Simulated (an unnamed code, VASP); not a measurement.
# HfO2 in two plane-wave programs

Wanted: the spread between two codes on one cell, functional and k mesh. The cell is taken from a series of VASP runs on this material, whose earlier steps may have relaxed, scaled or displaced it; both programs get it as it stands.

Calculated with the unnamed code; plane waves, with VASP 6.6.1 beside it; relaxation of cell and atoms at LDA and zone-centre phonons at LDA.

**1. The structure**

It takes space group P4_2/nmc (No. 137, tetragonal). The conventional cell has a = 3.524 Å, b = 3.524 Å, c = 5.072 Å, α = 90.00°, β = 90.00°, γ = 90.00°. Nearest to Hf lie 8 O at 2.05 to 2.31 Å. Nearest to O lie 4 Hf at 2.05 to 2.31 Å. Farther neighbours and most contacts between anions are not listed.

**2. The unnamed code: relaxation of cell and atoms, LDA**

The unnamed code runs on its default PAW (the set named soft_2) files.

The relaxed volume is the usual yardstick between codes: its relative difference is about their pressure difference at one cell divided by the bulk modulus.

Contents of input.yaml:

```yaml
crystal:
  lattice:
    - [3.5243652198, 0.0, 0.0]
    - [0.0, 3.5243652198, 0.0]
    - [0.0, 0.0, 5.0724208837]
  atoms:
    - { symbol: Hf, position: [0.5, 0.5, 0.5] }
    - { symbol: Hf, position: [0.0, 0.0, 0.0] }
    - { symbol: O, position: [0.0, 0.5, 0.7058830643] }
    - { symbol: O, position: [0.5, 0.0, 0.7941169357] }
    - { symbol: O, position: [0.5, 0.0, 0.2941169357] }
    - { symbol: O, position: [0.0, 0.5, 0.2058830643] }
hamiltonian:
  xc: lda
  pseudopotentials: { kind: paw }
kpoints:
  mp_grid: { grid: [6, 6, 4] }
scf:
  occupations: { method: gaussian, width: 0.03 }
relax:
  f_tol: 0.01
  max_steps: 60
  cell: { stress_tol: 0.05 }
output:
  forces: true
  stress: true
```

On the command line:

```sh
$ dft run input.yaml --threads 4 --pin off --max-ram 9216MiB --backend cpu --events-out ev --progress --plain --runs-dir out
```

Numbers of over 12 decimals in the logs are rounded to 6 here.

Log:

```text
Engine: dft, aarch64-unknown-linux-gnu
Pseudopotentials: kind: paw
Pseudopotential: Hf, paw, valence charge 26, recommended cutoff 420 eV (normal), Hf.paw
Pseudopotential: O, paw, valence charge 6, recommended cutoff 420 eV (normal), O.paw
Functional definition: SPW92
  exchange = slater_x
  correlation = pw_c
Crystal: 6 atoms, lattice volume = 63.005 Å³
Basis set: ecut = 420 eV, 1245 PW (Γ)
Bands: 46, of which v1, the nominal top of the filled ones, is band 38 counted from 1 (37 counted from 0)
Symmetry: 16 space group operations
Space group: P42/nmc (ITA 137), of the structure as read, at distance tolerance 4.0e-5 Å
k-points: 30 of 144
Non-local potential: Hf, projectors of the file, l = 0: 3, l = 1: 2, l = 2: 2, l = 3: 3
Non-local potential: O, projectors of the file, l = 0: 2, l = 1: 2, l = 2: 1
PAW form: soft (Blöchl's): semilocal exchange-correlation on the pseudo side does not see the compensation charge
PAW frozen core: Hf, regenerated for the run's functional, and the local potential with it (the file was generated under x = pbe(κ = 0.804, μ = 0.219515), c = pbe(β = 0.066725))
PAW frozen core: O, regenerated for the run's functional, and the local potential with it (the file was generated under x = pbe(κ = 0.804, μ = 0.219515), c = pbe(β = 0.066725))
PAW one-centre angular grid: Hf, 590 points (default); XC on 64 Gauss nodes
PAW one-centre angular grid: O, 110 points (default); XC on 64 Gauss nodes
Initial density: superposition of atomic densities (neutral atoms: chi_scale 0, normalization atom), corrected by the library's trained network
Initial wavefunctions: pseudopotential atomic-orbital guess
Functional: x = slater, c = lda
SCF iter   1: F=—  HF=-33186.152889 eV  |F-HF|=—  |Δ(HF+E_count)|=         —  Δρ=2.05e-2  dr2=2.26e-1  ethr=1.77e-3  ⟨swp⟩=6.1  Hψ=4455  notcnv=0  defer=1
preconditioner: auto → Resta (q_TF=auto, 2.815 Å⁻¹)  ε∞=5.7  [insulator: Δε(μ)=4.235 eV  Ē_g=18.305 eV  σ=0.030 eV  W_gap=1.00  n_scr=28 (ndim 8)  ℏωp=39.7 eV  f_vac=0.052  D(μ)=0.00/eV (n_scr^D=0)  ε∞_Penn≈5.7]
SCF iter   2: F=—  HF=-33186.095624 eV  |F-HF|=—  |Δ(HF+E_count)|=   5.73e-2  Δρ=5.08e-3  dr2=4.97e-3  ethr=2.98e-4  ⟨swp⟩=2.0  Hψ=2277  notcnv=0  defer=118
SCF iter   3: F=—  HF=-33186.094334 eV  |F-HF|=—  |Δ(HF+E_count)|=   1.29e-3  Δρ=2.60e-3  dr2=1.80e-3  ethr=6.54e-6  ⟨swp⟩=2.1  Hψ=2106  notcnv=0  defer=118
SCF iter   4: F=—  HF=-33186.094022 eV  |F-HF|=—  |Δ(HF+E_count)|=   3.13e-4  Δρ=6.89e-4  dr2=1.64e-4  ethr=2.37e-6  ⟨swp⟩=2.1  Hψ=2045  notcnv=0  defer=118
SCF iter   5: F=—  HF=-33186.093849 eV  |F-HF|=—  |Δ(HF+E_count)|=   1.73e-4  Δρ=1.61e-4  dr2=6.26e-6  ethr=2.16e-7  ⟨swp⟩=2.8  Hψ=2523  notcnv=0  defer=118
SCF iter   6: F=—  HF=-33186.093851 eV  |F-HF|=—  |Δ(HF+E_count)|=   2.51e-6  Δρ=2.06e-5  dr2=2.16e-7  ethr=8.24e-9  ⟨swp⟩=2.0  Hψ=2118  notcnv=0  defer=118
SCF iter   7: F=-33186.093851 eV  HF=-33186.093851 eV  |F-HF|=9.11e-9  |Δ(HF+E_count)|=   1.33e-7  Δρ=5.92e-6  dr2=2.04e-8  ethr=1.32e-10  ⟨swp⟩=5.2  Hψ=5618  notcnv=0
SCF 1 converged in 7 iterations: F = -33186.093851 eV  dr2 = 2.04e-8
  greatest PAW one-centre occupation: 0.999 electrons in one spin orbital (limit 2), on the Hf atom at site 1 (counted from 0), in its partial waves of l = 3
relax step   1: F+E_penalty+E_count = -33186.09385134 eV  Δ(F+E_penalty+E_count) = +0.000e0 eV  max|allowed force component| = 1.456e-2 eV/Å  Δτ_max = 0.0000 Å  P = +3.092 GPa  Ω = 63.005 Å³  (7 SCF iters, dr2 threshold 1.00e-7 eV, accepted)
[... from here on, the SCF cycles and remarks between the steps are left out ...]
relax step   2: F+E_penalty+E_count = -33186.09465719 eV  Δ(F+E_penalty+E_count) = -8.058e-4 eV  max|allowed force component| = 3.670e-2 eV/Å  Δτ_max = 0.0034 Å  P = -0.564 GPa  Ω = 63.838 Å³  energy of the carried Pulay correction = -5.797e-3 eV  (6 SCF iters, dr2 threshold 6.00e-7 eV, accepted)
relax step   3: F+E_penalty+E_count = -33186.09562537 eV  Δ(F+E_penalty+E_count) = -9.682e-4 eV  max|allowed force component| = 1.990e-2 eV/Å  Δτ_max = 0.0012 Å  P = -0.090 GPa  Ω = 63.741 Å³  energy of the carried Pulay correction = -5.127e-3 eV  (4 SCF iters, dr2 threshold 6.00e-7 eV, accepted)
relax step   4: F+E_penalty+E_count = -33186.09593245 eV  Δ(F+E_penalty+E_count) = -3.071e-4 eV  max|allowed force component| = 1.472e-2 eV/Å  Δτ_max = 0.0013 Å  P = +0.099 GPa  Ω = 63.717 Å³  energy of the carried Pulay correction = -4.959e-3 eV  (4 SCF iters, dr2 threshold 1.12e-7 eV, accepted)
relax step   5: F+E_penalty+E_count = -33186.09558379 eV  Δ(F+E_penalty+E_count) = +3.487e-4 eV  max|allowed force component| = 2.824e-3 eV/Å  Δτ_max = 0.0053 Å  P = +0.049 GPa  Ω = 63.790 Å³  energy of the carried Pulay correction = -5.465e-3 eV  (6 SCF iters, dr2 threshold 4.16e-8 eV, accepted)
relax step   6: F+E_penalty+E_count = -33186.09557545 eV  Δ(F+E_penalty+E_count) = +8.340e-6 eV  max|allowed force component| = 6.819e-5 eV/Å  Δτ_max = 0.0007 Å  P = +0.000 GPa  Ω = 63.792 Å³  energy of the carried Pulay correction = -5.480e-3 eV  (4 SCF iters, dr2 threshold 1.33e-8 eV, accepted)
relax step   7: F+E_penalty+E_count = -33186.10193381 eV  Δ(F+E_penalty+E_count) = -6.358e-3 eV  max|allowed force component| = 7.427e-4 eV/Å  Δτ_max = 0.0000 Å  P = +0.141 GPa  Ω = 63.792 Å³  stress off target by 1.55e-1 GPa  SCF on the basis re-selected at this cell (its energy is not comparable with the rows above)  (6 SCF iters)
relax step   8: F+E_penalty+E_count = -33186.10169667 eV  Δ(F+E_penalty+E_count) = +2.371e-4 eV  max|allowed force component| = 9.673e-5 eV/Å  Δτ_max = 0.0005 Å  P = +0.005 GPa  Ω = 63.830 Å³  energy of the carried Pulay correction = -2.538e-4 eV  (4 SCF iters, dr2 threshold 6.00e-8 eV, accepted)
relax step   9: F+E_penalty+E_count = -33186.10185614 eV  Δ(F+E_penalty+E_count) = -1.595e-4 eV  max|allowed force component| = 1.199e-4 eV/Å  Δτ_max = 0.0000 Å  P = +0.008 GPa  Ω = 63.830 Å³  stress off target by 8.53e-3 GPa  SCF on the basis re-selected at this cell (its energy is not comparable with the rows above)  (5 SCF iters)
basis re-selected at this cell: Δ(F+E_penalty+E_count) = -1.595e-4 eV, ΔP = +0.003 GPa vs the last step (what re-selecting the basis moved, of the pressure what is left beyond the Pulay correction that the steps carried, after the strain that the cell walked since its last selection, with what the two solves' SCF thresholds leave and, on support functions, any second-order correction that the steps lacked; it is no m [...]
SCF converged after 5 iterations
Free energy (F): -33186.101856 eV
Harris-Foulkes:  -33186.101856 eV  (|F-HF|=1.46e-11)
Internal energy: -33186.101856 eV  (E = F + TS)
E sigma→0 (E₀):  -33186.101856 eV
Fermi energy:    17.643109 eV
--- Per-component energies (eV) ---
  E_band       = 114.052132
  E_kinetic    = 1546.491793
  E_local      = -11443.215398  (includes V_loc(G=0)·N_el)
  E_nonlocal   = -2262.157473
  E_hartree    = 5248.403106
  E_xc         = -886.824219
  E_vxc        = -908.470751  (∫ρ·V_xc dr)
  E_paw        = -13960.402295  (= ΣΔE_a)
  E_vpaw       = 2684.587191  (= ΣTr[D̂ρ^β])
  E_aug_tail   = 0.010195  (compensation charges beyond the density's cutoff)
  E_ewald      = -11433.709735
  E_core_change = 5.302171  (= ΣΔE_core)
  E_smearing   = -0.000000  (= −TS)
  E_closure    = 0.000000  (closes the sum)
  Σ components = -33186.101856   (vs F -33186.101856, Δ=0.00e0)
--- Forces (eV/Å), atoms counted from 1 ---
  atom   1  Hf     0.00000000     0.00000000    -0.00000000
  atom   2  Hf     0.00000000     0.00000000    -0.00000000
  atom   3  O      0.00000000     0.00000000    -0.00011989
  atom   4  O      0.00000000     0.00000000     0.00011989
  atom   5  O      0.00000000     0.00000000     0.00011989
  atom   6  O      0.00000000     0.00000000    -0.00011989
  max |Σ_I F_I| component: 1.39e-17 eV/Å
--- Stress (GPa, compression-positive) ---
        0.008235       0.000000       0.000000
        0.000000       0.008235       0.000000
        0.000000       0.000000       0.008528
  P = ⅓ Tr σ = 0.0083 GPa (0.083 kbar)
--- Relaxed structure (7 steps of the walk, 7 accepted, 2 SCFs on fresh bases) ---
  F+E_penalty+E_count = -33186.10185614 eV   max|allowed force component| = 1.199e-4 eV/Å   (the final SCF, on the basis selected at the relaxed cell)
  cell:  # Å, volume = 63.8296 Å³
    - [3.536999, 0, 0.0]
    - [0, 3.536999, 0.0]
    - [0.0, 0.0, 5.102140]
  atoms:
    - { symbol: Hf, position: [0.5, 0.5, 0.5] }
    - { symbol: Hf, position: [0, 0, 0.0] }
    - { symbol: O, position: [0, 0.5, 0.703708] }
    - { symbol: O, position: [0.5, 0, 0.796292] }
    - { symbol: O, position: [0.5, 0, 0.296292] }
    - { symbol: O, position: [0, 0.5, 0.203708] }
```

Wall time 8.3 s (4 threads of Arm Neoverse V2, shared host); peak memory 0.41 GiB; 30 s of CPU time.

(Part 1 of 2 ends here.)

[Lines on the potential files, build, host, timing and source positions are cut from VASP's logs without a mark.]

[Logs are printed without paths, hosts, clocks, repeated set-up lines and the standing remarks that a program may print on its own settings, such as how far it seeks lower states.]

[Hosts, paths, dates, database ids (printed as entryN), source tags and the programs' standing remarks are cut or masked in the printed files.]
